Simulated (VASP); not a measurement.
Au2O4F11 (a cell with a defect): single point with PBE+D3(BJ)

Au2O4F11 (a cell with a defect):

```xyz
17
Lattice="-1.1193 3.9226 4.9994 4.9753 -1.0372 4.9994 3.9689 4.9599 0.0000" Properties=species:S:1:pos:R:3 pbc="T T T"
Au    0.0508    0.0205   -0.1114
Au    3.8603    3.9279    5.1889
O     1.9877    2.5921    2.4142
O     2.1926    1.4714    2.5680
O     5.7387    5.2978    7.1787
O     6.5201    5.4676    7.9268
F     5.4330    3.7057    6.3378
F     7.4214    4.6344    3.8117
F     4.7220    5.5554    4.7769
F     3.3544    3.2186    0.4380
F     4.4047    2.0135    8.2699
F     3.1092    5.0048    6.8203
F     0.4733    3.3776    5.7961
F     2.3838    4.1404    4.0895
F     5.8407    0.6000    4.3463
F     3.4544    2.0540    5.3695
F     3.3044    5.5989    1.6668
```

```json
{
 "Program": "VASP 6.6.1",
 "Task": "single point",
 "Functional": "PBE",
 "Dispersion": "D3(BJ)",
 "Potentials or basis": "VASP PAW PBE potentials, release 64 (Au, O, F)",
 "Cutoff": "520 eV",
 "k mesh": "2 × 2 × 2",
 "Occupations": "fermi-dirac, width 0.05 eV",
 "Spin": "no spin polarisation",
 "Dipole correction": "no",
 "Charge": "1",
 "Further INCAR settings": "LREAL = Auto; ALGO = Fast; EDIFF = 1e-06; NBANDS = 76; NELECT = 122.0"
}
```

```
Largest force              : 8.157 eV/Å
Band gap on the k mesh     : 0.06 eV, indirect (least direct gap 0.09 eV)
Dispersion energy per atom : -0.072 eV
```

Forces in eV/Å, atoms in the order of the input:
```
Au  -3.208 -0.338  0.608
Au   1.460 -1.275  1.197
O   -0.506  1.663 -0.316
O    0.957 -1.690  0.013
O   -6.227  0.856 -5.198
O    6.034  0.441  5.277
F    0.539 -1.484 -0.152
F    0.793 -1.034  1.153
F    0.118  1.342 -0.523
F   -0.482  0.444 -0.249
F    0.499  0.050 -0.578
F   -0.670  0.059  0.246
F    1.062 -0.204  0.798
F   -1.182  0.144 -1.273
F    0.344  0.843  0.050
F   -0.376  0.211  0.020
F    0.846 -0.027 -1.073
```

Levels at points of the mesh, in eV from the valence-band top:
```tsv
k point	band 58	band 59	band 60	band 61	band 62	band 63	band 64	band 65
(0.00, 0.00, 0.00)	-0.47	-0.35	-0.27	-0.10	0.06	0.16	0.44	0.53
(0.50, 0.00, 0.00)	-0.50	-0.40	-0.27	-0.02	0.12	0.15	0.42	0.50
(0.00, 0.50, 0.00)	-0.45	-0.36	-0.32	-0.09	0.08	0.15	0.41	0.48
(0.50, 0.50, 0.00)	-0.49	-0.35	-0.27	0.00	0.09	0.16	0.38	0.47
(0.00, 0.00, 0.50)	-0.48	-0.36	-0.27	-0.03	0.08	0.17	0.41	0.50
(0.50, 0.00, 0.50)	-0.48	-0.29	-0.22	-0.10	0.08	0.16	0.47	0.53
(0.00, 0.50, 0.50)	-0.46	-0.41	-0.33	-0.05	0.08	0.18	0.40	0.44
(0.50, 0.50, 0.50)	-0.42	-0.37	-0.29	-0.06	0.08	0.11	0.41	0.50
```

It took 8.6 min on 1 thread of AMD EPYC 7R43 64-Core Processor (Zen 3), with other jobs on the host, peak memory 0.4 GiB.

Caveat: the k mesh is coarse (spacing up to 0.55 Å⁻¹), so the values aren't converged; the cell carries a net charge on a neutralising background, which shifts energy and pressure; the cell is charged against a uniform background, so pressure and absolute levels hang on convention; the standard files for N, O and F lose accuracy on very short bonds; spin-orbit coupling is left out, which moves the levels of the heavy elements. Expect the measured gap to be larger: semilocal functionals such as PBE lack the derivative discontinuity.
